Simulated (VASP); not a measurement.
# HfZrPt4 (F-43m) in VASP: a series of runs

Runs on HfZrPt4. Level: PBEsol. Tasks: single point.

Everything below comes from runs of VASP 6.6.1. Logs are shortened: lines on timing, memory, paths and dates and some standing lists are left out, and cuts for length are marked.

**1. The cell of the first run**

Symmetry: F-43m, No. 216, cubic system. Conventional cell: a = 7.113 Å, b = 7.113 Å, c = 7.113 Å, α = 90.00°, β = 90.00°, γ = 90.00°. Zr (site symmetry -43m) has 12 Pt at 2.95 Å and 4 Hf at 3.08 Å within 3.9 Å. Hf (site symmetry -43m) has 12 Pt at 2.95 Å and 4 Zr at 3.08 Å within 3.9 Å. Within 3.3 Å of Pt (site symmetry 3m) lie 6 Pt at 2.51 to 2.52 Å and 3 Hf at 2.95 Å and 3 Zr at 2.95 Å.

**2. Single point, PBEsol (W replaced by Pt, lengths x 0.937, strained)**

Input file INCAR:

```
SYSTEM = HfZrPt4
  ALGO = Fast
  EDIFF = 1E-7
  ENCUT = 520
  GGA = PS
  ISIF = 2
  ISMEAR = 0
  LASPH = .TRUE.
  LCHARG = .FALSE.
  LREAL = .FALSE.
  LWAVE = .FALSE.
  NBANDS = 40
  NELM = 80
  PREC = Accurate
  SIGMA = 0.1
```

Input file KPOINTS:

```
k-points
0
G
  4 4 4
  0 0 0
```

Input file POSCAR:

```
HfZrPt4
1.0
    0.0000000000      3.5566686135      3.5566686135
    3.5566686135      0.0000000000      3.5566686135
    3.5566686135      3.5566686135      0.0000000000
Zr Hf Pt
1 1 4
Direct
    0.0000000000      0.0000000000      0.0000000000
    0.7500000000      0.7500000000      0.7500000000
    0.3750300975      0.3750300975      0.3750300975
    0.8749097075      0.3750300975      0.3750300975
    0.3750300975      0.3750300975      0.8749097075
    0.3750300975      0.8749097075      0.3750300975
```

Potentials or basis: VASP PAW PBE potentials, release 64 (Zr_sv, Hf_pv, Pt).

Command:

```sh
$ cat potpaw_PBE.64/Zr_sv/POTCAR potpaw_PBE.64/Hf_pv/POTCAR potpaw_PBE.64/Pt/POTCAR > POTCAR
$ mpirun -np 1 vasp_std > vasp.out
```

OUTCAR:

```text
SYSTEM = HfZrPt4
   EDIFF = 1E-7
   ENCUT = 520
   GGA = PS
   ISIF = 2
   ISMEAR = 0
   LASPH = .TRUE.
   LREAL = .FALSE.
   NELM = 80
   PREC = Accurate

 ion  position               nearest neighbor table
   1  0.000  0.000  0.000-   4 2.95   6 2.95   4 2.95   5 2.95   5 2.95   6 2.95   3 2.95   3 2.95
                             3 2.95   4 2.95   5 2.95   6 2.95   2 3.08   2 3.08   2 3.08   2 3.08
   2  0.750  0.750  0.750-   4 2.95   5 2.95   6 2.95   3 2.95   3 2.95   3 2.95   6 2.95   4 2.95
                             6 2.95   5 2.95   4 2.95   5 2.95   1 3.08   1 3.08   1 3.08   1 3.08
   3  0.375  0.375  0.375-   4 2.51   5 2.51   6 2.51   5 2.52   6 2.52   4 2.52   2 2.95   2 2.95
                             2 2.95   1 2.95   1 2.95   1 2.95
   4  0.875  0.375  0.375-   3 2.51   5 2.51   6 2.51   3 2.52   5 2.52   6 2.52   2 2.95   2 2.95
                             2 2.95   1 2.95   1 2.95   1 2.95
   5  0.375  0.375  0.875-   3 2.51   4 2.51   6 2.51   3 2.52   6 2.52   4 2.52   2 2.95   2 2.95
                             2 2.95   1 2.95   1 2.95   1 2.95
   6  0.375  0.875  0.375-   3 2.51   4 2.51   5 2.51   5 2.52   3 2.52   4 2.52   2 2.95   2 2.95
                             2 2.95   1 2.95   1 2.95   1 2.95

  LATTYP: Found a face centered cubic cell.
 ALAT       =     7.1133372270

  Lattice vectors:

 A1 = (   0.0000000000,   3.5566686135,   3.5566686135)
 A2 = (   3.5566686135,   0.0000000000,   3.5566686135)
 A3 = (   3.5566686135,   3.5566686135,   0.0000000000)

Analysis of symmetry for initial positions (statically):
=====================================================================
 Subroutine PRICEL returns:
 Original cell was already a primitive cell.

 Routine SETGRP: Setting up the symmetry group for a
 face centered cubic supercell.

 Subroutine GETGRP returns: Found 24 space group operations
 (whereof 24 operations were pure point group operations)
 out of a pool of 48 trial point group operations.

The static configuration has the point symmetry T_d .

Analysis of symmetry for dynamics (positions and initial velocities):
=====================================================================
 Subroutine PRICEL returns:
 Original cell was already a primitive cell.

 Routine SETGRP: Setting up the symmetry group for a
 face centered cubic supercell.

 Subroutine GETGRP returns: Found 24 space group operations
 (whereof 24 operations were pure point group operations)
 out of a pool of 48 trial point group operations.

The dynamic configuration has the point symmetry T_d .

 Subroutine INISYM returns: Found 24 space group operations
 (whereof 24 operations are pure point group operations),
[... 93 lines left out ...]
   ISIF   =      2    stress and relaxation
   ISYM   =      2    0-nonsym 1-usesym 2-fastsym
   POTIM  = 0.5000    time-step for ionic-motion
   TEBEG  =    0.0;   TEEND  =   0.0 temperature during run
   PSTRESS=    0.0 pullay stress
   NELECT =      62.0000    total number of electrons
   NUPDOWN=      -1.0000    fix difference up-down
   EMIN   =  10.00;   EMAX   =-10.00  energy-range for DOS
   EFERMI =   0.00;   METHOD = LEGACY
   ISMEAR =     0;   SIGMA  =   0.10  broadening in eV -4-tet -1-fermi 0-gaus
   EFERMI_NEDOS =   21; number of points for ismear=-14 and -15
   IALGO  =     68    algorithm
   IMIX   =      4    mixing-type and parameters
     AMIX     =   0.40;   BMIX     =  1.00
     AMIX_MAG =   1.60;   BMIX_MAG =  1.00
  volume/ion in A,a.u.               =      15.00       101.21
  Fermi-wavevector in a.u.,A,eV,Ry     =   1.445946  2.732441 28.446504  2.090759
  Thomas-Fermi vector in A             =   2.564070
   LORBIT       =      0    0 simple, 1 ext, 2 COOP (PROOUT), +10 PAW based schemes
   GGA     = PS    functional components
   LHFCALC =     F    Hartree Fock is set to
   AEXX    =    0.0000 exact exchange contribution
   IVDW    =     0    specifies the selected vdW correction
   LEPSILON=     F    determine dielectric tensor
   LRPA    =     F    only Hartree local field effects (RPA)
 non-spin polarized calculation
 RMM-DIIS sequential band-by-band and
 Gauss-broadening in eV      SIGMA  =   0.10
  energy-cutoff  :      520.00
  volume of cell :       89.98
 maximum number of plane-waves:      2452
 NGX is ok and might be reduce to    40
   NGX = 19   NGY = 19   NGZ = 19

 number of electron      62.0000002 magnetization

 Free energy of the ion-electron system (eV)
  ---------------------------------------------------
  ext. energy  EPLUGINS =         0.00000000
  ---------------------------------------------------
  free energy    TOTEN  =       -51.16726624 eV

  energy without entropy =      -51.15973789  energy(sigma->0) =      -51.16350207

 E-fermi :  12.3130     XC(G=0): -13.5429

 val. band max:       12.1899222924   @ k =  -0.2500   0.2500   0.0000
 cond. band min:      12.3775149692   @ k =   0.5000   0.0000   0.0000
 fundamental gap:      0.1875926768
 Fermi energy:        12.3130217704

 k-point     1 :       0.0000    0.0000    0.0000
  band No.  band energies     occupation
      1     -36.9117      2.00000
      2     -18.8949      2.00000
      3     -18.8949      2.00000
      4     -18.8949      2.00000
      5     -15.0425      2.00000
      6     -15.0425      2.00000
[... 333 lines left out ...]
     39      15.5921      0.00000
     40      15.8551      0.00000

------------------------ aborting loop because EDIFF is reached ----------------------------------------

  FORCE on cell =-STRESS in cart. coord.  units (eV):
  Direction    XX          YY          ZZ          XY          YZ          ZX
  --------------------------------------------------------------------------------------
  -------------------------------------------------------------------------------------
  Total       22.3631950     22.3631950     22.3631950      0.0000000     -0.0000000      0.0000000
  in kB      398.1843906    398.1843906    398.1843906      0.0000000     -0.0000000      0.0000000
  external PRESSURE =     398.1843906 kB  Pullay stress =       0.0000000 kB

 VOLUME and BASIS-vectors are now :
 -----------------------------------------------------------------------------
  energy-cutoff  :      520.00
  volume of cell :       89.98
      direct lattice vectors                 reciprocal lattice vectors
     0.000000000  3.556668613  3.556668613    -0.140580991  0.140580991  0.140580991
     3.556668613  0.000000000  3.556668613     0.140580991 -0.140580991  0.140580991
     3.556668613  3.556668613  0.000000000     0.140580991  0.140580991 -0.140580991

 POSITION                                       TOTAL-FORCE (eV/Angst)
 -----------------------------------------------------------------------------------
      0.00000      0.00000      0.00000        -0.000000     -0.000000     -0.000000
      5.33500      5.33500      5.33500        -0.000000     -0.000000     -0.000000
      2.66772      2.66772      2.66772        -0.012280     -0.012280     -0.012280
      2.66772      4.44562      4.44562        -0.012280      0.012280      0.012280
      4.44562      4.44562      2.66772         0.012280      0.012280     -0.012280
      4.44562      2.66772      4.44562         0.012280     -0.012280      0.012280
 -----------------------------------------------------------------------------------
    total drift:                               -0.000000     -0.000000     -0.000000

  FREE ENERGIE OF THE ION-ELECTRON SYSTEM (eV)
  ---------------------------------------------------
  free  energy   TOTEN  =       -51.1672662372 eV

  energy  without entropy=      -51.1597378949  energy(sigma->0) =      -51.16350207
```

It took 2.6 min on 1 thread of AMD EPYC 7R43 (Zen 3), shared host; peak memory 0.21 GiB.

Results:

```
Free energy            : -51.1673 eV
Pressure               : 39.8 GPa
Largest force          : 0.021 eV/Å
Band gap on the k mesh : zero (band 31 reaches 12.47 eV, above the bottom of band 32 at 12.38 eV)
```

Forces on the atoms (eV/Å):
```
Zr   0.000  0.000  0.000
Hf   0.000  0.000  0.000
Pt  -0.012 -0.012 -0.012
Pt  -0.012  0.012  0.012
Pt   0.012  0.012 -0.012
Pt   0.012 -0.012  0.012
```

Levels at points of the mesh, in eV from the Fermi level:
```
           k point  band 27  band 28  band 29  band 30  band 31  band 32  band 33  band 34  band 35  band 36
(0.00, 0.00, 0.00)    -2.40    -1.50    -1.50    -1.50     0.16     0.81     0.81     0.81     1.16     1.16
(0.50, 0.00, 0.00)    -2.13    -2.13    -0.58    -0.58    -0.18     0.06     0.06     0.80     1.40     1.67
(0.50, 0.50, 0.00)    -2.55    -2.43    -2.41    -1.28    -0.94     0.86     0.86     1.90     2.22     2.66
```

Caveat: the k points lie up to 0.38 Å⁻¹ apart; the cell differs from its parent crystal (W replaced by Pt, lengths x 0.937, strained); the PAW data sets were made with another functional, which shifts forces and pressure a little; spin-orbit coupling is left out, which moves the levels of the heavy elements.

(Continued in part 2 of 2.)
